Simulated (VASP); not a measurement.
**LiMnSe2 under changes of volume**

One of the cells (23.142 Å³/atom); the others are scaled copies at fixed shape and fractional positions:

```
Se Mn Li
1.0
     4.01987    0.00000    0.00000
    -2.00993    3.48131    0.00000
     0.00000    0.00000    6.61471
Se Mn Li
2 1 1
Direct
  0.66667 0.33333 0.49326
  0.33333 0.66667 0.99060
  0.33333 0.66667 0.34165
  0.00000 0.00000 0.82270
```

The cell comes from a database or a generator and needn't be the stable form of this composition.

```yaml
Program: VASP 6.6.1
Functional: PBE
Potentials_or_basis: VASP PAW PBE potentials, release 64 (Se, Mn_pv, Li_sv)
Cutoff: 520 eV
k_mesh: 8 × 8 × 4
Occupations: fermi-dirac, width 0.05 eV
Spin: collinear spin, ferromagnetic start
Starting_moments: "[0.0, 0.0, 4.0, 0.0] μB"
```

```tsv
volume (Å³/atom)	energy over the lowest point (meV/atom)	largest force (eV/Å)
21.327	9.90	0.320
21.781	3.45	0.205
22.235	0.00	0.100
23.142	0.88	0.086
23.596	?	?
24.050	10.45	0.230
```

Problem. What does the run at 23.596 Å³/atom give?

Solution. Energy over the lowest point 4.69 meV/atom; largest force 0.159 eV/Å.

Worked out: A Birch-Murnaghan fit of order 3 (a polynomial in V^(-2/3)) to the other rows has its minimum at 22.60 Å³/atom with B0 = V·E''(V) = 43 GPa and B' = 4.4 at fixed shape and positions, which overstates the stiffness. It gives 4.69 meV/atom at 23.596 Å³/atom, against the run's 4.69.

Energies are extrapolated to zero smearing.

Caveats: the cutoff is under 1.25 times the usual one of these potentials, so pressure, stress and relaxed cells hold a basis-set (Pulay) error; a cell with one magnetic atom can't hold antiferromagnetic order, which such compounds often take.

Timing: 6 timed runs behind this (PBE equation of state; inputs of 4 atoms) took 2.8 to 3.3 min of wall time each (median 3.1 min), on one MPI rank of Intel Xeon Platinum 8488C (Sapphire Rapids). Launch command: `mpirun -np 1 vasp_std > vasp.out`. The hosts were shared with other jobs.
